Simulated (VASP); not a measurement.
# Sn7Ir8 (a cell with a defect) in VASP: notebook

Runs on Sn7Ir8 (a cell with a defect). Level: PBE. Tasks: single point.

Program: VASP 6.6.1. These are calculated values, not measurements. Logs are shortened: lines on timing, memory, paths and dates and some standing lists are left out, and cuts for length are marked.

## (1) Starting point

The cell holds a defect, 15 atoms: a = 7.967 Å, b = 7.967 Å, c = 5.561 Å, α = 90.00°, β = 90.00°, γ = 120.00°.

## (2) Single point, PBE

INCAR reads:

```
SYSTEM = Sn7Ir8
ALGO = Fast
EDIFF = 1E-6
ENCUT = 520
GGA = PE
ISIF = 2
ISMEAR = -1
LASPH = .True.
LCHARG = .True.
LELF = .True.
LREAL = Auto
LVHAR = .True.
LWAVE = .False.
NBANDS = 98
NELM = 60
PREC = Accurate
SIGMA = 0.05
```

KPOINTS reads:

```
k-points
0
Gamma
  2 2 3
  0 0 0
```

POSCAR reads:

```
Sn7Ir8
1.0
    7.9667443400      0.0000000100      0.0000000000
   -3.9833721800      6.8994007600      0.0000000000
    0.0000000000      0.0000000000      5.5607074800
Sn Ir
7 8
Direct
    0.1391139730      0.2828516659      0.2693026032
    0.7188904023      0.5008819045      0.7585092392
    0.1935801373      0.8297636559      0.2489693991
    0.3060781733      0.7040536078      0.7520082678
    0.6296570313      0.3524208954      0.2554754058
    0.8639945401      0.1523251117      0.7477865029
    0.6833585476      0.8488847361      0.2298878343
    0.0149194177     -0.0310721188     -0.0195126250
   -0.0022813806     -0.0505388819      0.5180184375
   -0.0127178616      0.4775988691      0.0120177154
   -0.0180330176      0.4862896238      0.4928919584
    0.5260556138      0.0394476280     -0.0138782700
    0.5293279467      0.0283843484      0.5006593154
    0.4475969366      0.5111238089     -0.0013187171
    0.4662592785      0.5305038978      0.4972899599
```

Potentials or basis: VASP PAW PBE potentials, release 64 (Sn_d, Ir).

Launch:

```bash
$ cat potpaw_PBE.64/Sn_d/POTCAR potpaw_PBE.64/Ir/POTCAR > POTCAR
$ mpirun -np 1 vasp_std > vasp.out
```

OUTCAR:

```text
SYSTEM = Sn7Ir8
   EDIFF = 1E-6
   ENCUT = 520
   GGA = PE
   ISIF = 2
   ISMEAR = -1
   LASPH = .True.
   LREAL = Auto
   NELM = 60
   PREC = Accurate

 ion  position               nearest neighbor table
   1  0.139  0.283  0.269-  14 2.67  15 2.67   9 2.69   8 2.71  11 2.79  10 2.79   6 3.27   6 3.47
                             7 3.55   5 3.66
   2  0.719  0.501  0.759-  14 2.58  15 2.59  11 2.61  10 2.64   5 2.95   5 2.98   9 3.40  12 3.44
                             8 3.49   6 3.50  13 3.58
   3  0.194  0.830  0.249-   8 2.66   9 2.66  13 2.72  12 2.74  11 2.75  10 2.77   4 3.22   4 3.24
[... 19 lines left out ...]
  14  0.448  0.511  0.999-   2 2.58   1 2.67   4 2.69   7 2.71   5 2.75  15 2.78  15 2.79
  15  0.466  0.531  0.497-   2 2.59   1 2.67   7 2.69   4 2.70   5 2.71  14 2.78  14 2.79

  LATTYP: Found a hexagonal cell.
 ALAT       =     7.9667443400
 C/A-ratio  =     0.6979899496

  Lattice vectors:

 A1 = (   7.9667443400,   0.0000000100,   0.0000000000)
 A2 = (  -3.9833721800,   6.8994007600,   0.0000000000)
 A3 = (   0.0000000000,   0.0000000000,   5.5607074800)

Analysis of symmetry for initial positions (statically):
=====================================================================
 Subroutine PRICEL returns:
 Original cell was already a primitive cell.

 Routine SETGRP: Setting up the symmetry group for a
 hexagonal supercell.

 Subroutine GETGRP returns: Found  1 space group operations
 (whereof  1 operations were pure point group operations)
 out of a pool of 24 trial point group operations.

The static configuration has the point symmetry C_1 .

Analysis of symmetry for dynamics (positions and initial velocities):
=====================================================================
 Subroutine PRICEL returns:
 Original cell was already a primitive cell.

 Routine SETGRP: Setting up the symmetry group for a
 hexagonal supercell.

 Subroutine GETGRP returns: Found  1 space group operations
 (whereof  1 operations were pure point group operations)
 out of a pool of 24 trial point group operations.

The dynamic configuration has the point symmetry C_1 .

 Subroutine INISYM returns: Found  1 space group operations
 (whereof  1 operations are pure point group operations),
 and found     1 'primitive' translations

----------------------------------------------------------------------------------------

                                     Primitive cell

  volume of cell :     305.6485

  direct lattice vectors                    reciprocal lattice vectors
     7.966744340  0.000000010  0.000000000     0.125521789  0.072470062  0.000000000
    -3.983372180  6.899400760  0.000000000    -0.000000000  0.144940124  0.000000000
     0.000000000  0.000000000  5.560707480     0.000000000  0.000000000  0.179833232

  length of vectors
     7.966744340  7.966742419  5.560707480     0.144940089  0.144940124  0.179833232

  position of ions in fractional coordinates (direct lattice)
     0.139113973  0.282851666  0.269302603
     0.718890402  0.500881904  0.758509239
     0.193580137  0.829763656  0.248969399
     0.306078173  0.704053608  0.752008268
     0.629657031  0.352420895  0.255475406
     0.863994540  0.152325112  0.747786503
     0.683358548  0.848884736  0.229887834
     0.014919418  0.968927881  0.980487375
     0.997718619  0.949461118  0.518018437
     0.987282138  0.477598869  0.012017715
     0.981966982  0.486289624  0.492891958
     0.526055614  0.039447628  0.986121730
     0.529327947  0.028384348  0.500659315
     0.447596937  0.511123809  0.998681283
     0.466259278  0.530503898  0.497289960

  ion indices of the primitive-cell ions
   primitive index   ion index
                 1           1
                 2           2
                 3           3
                 4           4
                 5           5
                 6           6
                 7           7
                 8           8
                 9           9
                10          10
                11          11
                12          12
                13          13
                14          14
                15          15

----------------------------------------------------------------------------------------

 KPOINTS: k-points

Automatic generation of k-mesh.
 Grid dimensions read from file:
 generate k-points for:    2    2    3

 Generating k-lattice:

  Cartesian coordinates                     Fractional coordinates (reciprocal lattice)
     0.062760894  0.036235031  0.000000000     0.500000000 -0.000000000  0.000000000
    -0.000000000  0.072470062  0.000000000    -0.000000000  0.500000000  0.000000000
     0.000000000  0.000000000  0.059944411     0.000000000  0.000000000  0.333333333

  Length of vectors
     0.072470044  0.072470062  0.059944411

  Shift w.r.t. Gamma in fractional coordinates (k-lattice)
     0.000000000  0.000000000  0.000000000

 Subroutine IBZKPT returns following result:
 ===========================================

 Found      8 irreducible k-points:

 Following reciprocal coordinates:
            Coordinates               Weight
  0.000000  0.000000  0.000000      1.000000
  0.500000  0.000000  0.000000      1.000000
 -0.000000  0.500000  0.000000      1.000000
  0.500000  0.500000  0.000000      1.000000
  0.000000  0.000000  0.333333      2.000000
  0.500000  0.000000  0.333333      2.000000
 -0.000000  0.500000  0.333333      2.000000
  0.500000  0.500000  0.333333      2.000000
   k-points           NKPTS =      8   k-points in BZ     NKDIM =      8   number of bands    NBANDS=     98
   number of dos      NEDOS =    301   number of ions     NIONS =     15
   total plane-waves  NPLWV = 151200
   dimension x,y,z NGX =    60 NGY =   60 NGZ =   42
   dimension x,y,z NGXF=   120 NGYF=  120 NGZF=   84
   ions per type =               7   8
   NGX,Y,Z   is equivalent  to a cutoff of  12.52, 12.52, 12.56 a.u.
   NGXF,Y,Z  is equivalent  to a cutoff of  25.04, 25.04, 25.11 a.u.
 SYSTEM =  Sn7Ir8
   PREC   = accura    normal or accurate (medium, high low for compatibility)
   ISTART =      0    job   : 0-new  1-cont  2-samecut
   ICHARG =      2    charge: 1-file 2-atom 10-const
   ISPIN  =      1    spin polarized calculation?
   LNONCOLLINEAR =      F non collinear calculations
   LSORBIT =      F    spin-orbit coupling
   LASPH  =      T    aspherical Exc in radial PAW
   ENCUT  =  520.0 eV  38.22 Ry    6.18 a.u.  14.81 14.81 10.34*2*pi/ulx,y,z
   NELM   =     60;   NELMIN=  2; NELMDL= -5     # of ELM steps
   EDIFF  = 0.1E-05   stopping-criterion for ELM
   LREAL  =      T    real-space projection
   EDIFFG = 0.1E-04   stopping-criterion for IOM
   NSW    =      0    number of steps for IOM
[... 5 lines left out ...]
   TEBEG  =    0.0;   TEEND  =   0.0 temperature during run
   PSTRESS=    0.0 pullay stress
   NELECT =     170.0000    total number of electrons
   NUPDOWN=      -1.0000    fix difference up-down
   EMIN   =  10.00;   EMAX   =-10.00  energy-range for DOS
   EFERMI =   0.00;   METHOD = LEGACY
   ISMEAR =    -1;   SIGMA  =   0.05  broadening in eV -4-tet -1-fermi 0-gaus
   EFERMI_NEDOS =   21; number of points for ismear=-14 and -15
   IALGO  =     68    algorithm
   IMIX   =      4    mixing-type and parameters
     AMIX     =   0.40;   BMIX     =  1.00
     AMIX_MAG =   1.60;   BMIX_MAG =  1.00
  volume/ion in A,a.u.               =      20.38       137.51
  Fermi-wavevector in a.u.,A,eV,Ry     =   1.346326  2.544188 24.661850  1.812595
  Thomas-Fermi vector in A             =   2.474167
   LORBIT       =      0    0 simple, 1 ext, 2 COOP (PROOUT), +10 PAW based schemes
   GGA     = PE    functional components
   LHFCALC =     F    Hartree Fock is set to
   AEXX    =    0.0000 exact exchange contribution
   IVDW    =     0    specifies the selected vdW correction
   LEPSILON=     F    determine dielectric tensor
   LRPA    =     F    only Hartree local field effects (RPA)
 non-spin polarized calculation
 RMM-DIIS sequential band-by-band and
  energy-cutoff  :      520.00
  volume of cell :      305.65
 maximum number of plane-waves:      8247
 NGX is ok and might be reduce to    60
   NGX = 29   NGY = 29   NGZ = 21

 number of electron     169.9999999 magnetization

 Free energy of the ion-electron system (eV)
  ---------------------------------------------------
  ext. energy  EPLUGINS =         0.00000000
  ---------------------------------------------------
  free energy    TOTEN  =       -96.18841661 eV

  energy without entropy =      -96.11848034  energy(sigma->0) =      -96.15344848

 E-fermi :   7.8911     XC(G=0): -11.5831

 val. band max:        7.8727470419   @ k =   0.0000   0.0000   0.0000
 cond. band min:       7.9146209793   @ k =   0.0000   0.0000   0.0000
 fundamental gap:      0.0418739374
 Fermi energy:         7.8911214207

 k-point     1 :       0.0000    0.0000    0.0000
  band No.  band energies     occupation
      1     -13.6207      2.00000
      2     -13.5693      2.00000
      3     -13.5254      2.00000
      4     -13.5075      2.00000
      5     -13.4488      2.00000
      6     -13.4094      2.00000
[... 789 lines left out ...]
     96      10.8541      0.00000
     97      11.1052      0.00000
 [bands above 97 left out]

------------------------ aborting loop because EDIFF is reached ----------------------------------------

  FORCE on cell =-STRESS in cart. coord.  units (eV):
  Direction    XX          YY          ZZ          XY          YZ          ZX
  --------------------------------------------------------------------------------------
  -------------------------------------------------------------------------------------
  Total       -0.8392985     -4.1183251     13.9937339     -1.8306811     -0.2090139     -0.5879154
  in kB       -4.3995142    -21.5878257     73.3536775     -9.5962374     -1.0956287     -3.0817907
  external PRESSURE =      15.7887792 kB  Pullay stress =       0.0000000 kB

 VOLUME and BASIS-vectors are now :
 -----------------------------------------------------------------------------
  energy-cutoff  :      520.00
  volume of cell :      305.65
      direct lattice vectors                 reciprocal lattice vectors
     7.966744340  0.000000010  0.000000000     0.125521789  0.072470062  0.000000000
    -3.983372180  6.899400760  0.000000000    -0.000000000  0.144940124  0.000000000
     0.000000000  0.000000000  5.560707480     0.000000000  0.000000000  0.179833232

 POSITION                                       TOTAL-FORCE (eV/Angst)
 -----------------------------------------------------------------------------------
     -0.01842      1.95151      1.49751        -0.013504     -0.205433      0.016706
      3.73202      3.45578      4.21785         0.233491      1.088589      0.072557
     -1.76305      5.72487      1.38445         0.040944      0.052568     -0.014227
     -0.36606      4.85755      4.18170         0.044785     -0.026742     -0.000023
      3.61249      2.43149      1.42062        -0.009590     -0.144674      0.031335
      6.27646      1.05095      4.15822        -0.001916      0.030575     -0.017618
      2.06272      5.85680      1.27834        -0.155076     -0.097202     -0.013589
     -3.74074      6.68502      5.45220        -0.100019     -0.195000      0.002732
      4.16651      6.55071      2.88055        -0.104166     -0.215656     -0.003463
      5.96297      3.29515      0.06683         0.100755      0.011284      0.058070
      5.88601      3.35511      2.74083         0.116568      0.015918     -0.071168
      4.03382      0.27216      5.48353        -0.001524      0.017799     -0.078573
      4.10395      0.19584      2.78402        -0.004484     -0.030577      0.040498
      1.52989      3.52645      5.55337        -0.068533     -0.164928      0.012014
      1.60137      3.66016      2.76528        -0.077731     -0.136520     -0.035250
 -----------------------------------------------------------------------------------
    total drift:                                0.010713     -0.018025      0.001005

  FREE ENERGIE OF THE ION-ELECTRON SYSTEM (eV)
  ---------------------------------------------------
  free  energy   TOTEN  =       -96.1884166103 eV

  energy  without entropy=      -96.1184803431  energy(sigma->0) =      -96.15344848
```

Wall time 9 min (1 thread of Intel Xeon 6975P-C (Granite Rapids), shared host); peak memory 0.44 GiB.

What came out:

```
Free energy            : -96.1884 eV
Pressure               : 1.6 GPa
Largest force          : 1.116 eV/Å
Band gap on the k mesh : none (metal or under the smearing width)
```

Forces on the atoms (eV/Å):
```
Sn  -0.014 -0.205  0.017
Sn   0.233  1.089  0.073
Sn   0.041  0.053 -0.014
Sn   0.045 -0.027  0.000
Sn  -0.010 -0.145  0.031
Sn  -0.002  0.031 -0.018
Sn  -0.155 -0.097 -0.014
Ir  -0.100 -0.195  0.003
Ir  -0.104 -0.216 -0.003
Ir   0.101  0.011  0.058
Ir   0.117  0.016 -0.071
Ir  -0.002  0.018 -0.079
Ir  -0.004 -0.031  0.040
Ir  -0.069 -0.165  0.012
Ir  -0.078 -0.137 -0.035
```

Levels at points of the mesh, in eV from the Fermi level:
```csv
k point,band 82,band 83,band 84,band 85,band 86,band 87,band 88,band 89
"(0.00, 0.00, 0.00)",-0.35,-0.27,-0.20,-0.13,-0.02,0.02,0.19,0.59
"(0.50, 0.00, 0.00)",-0.19,-0.17,-0.12,-0.02,0.09,0.51,0.87,1.09
"(0.00, 0.50, 0.00)",-0.25,-0.15,-0.09,-0.03,0.16,0.65,0.79,0.94
"(0.50, 0.50, 0.00)",-0.22,-0.19,-0.09,-0.05,0.10,0.48,0.81,0.96
```

Caveat: the k mesh is coarse (spacing up to 0.46 Å⁻¹), so the values aren't converged. The run has no spin-orbit coupling, so splittings on Ir are missing.

(Part 1 of 2 ends here.)
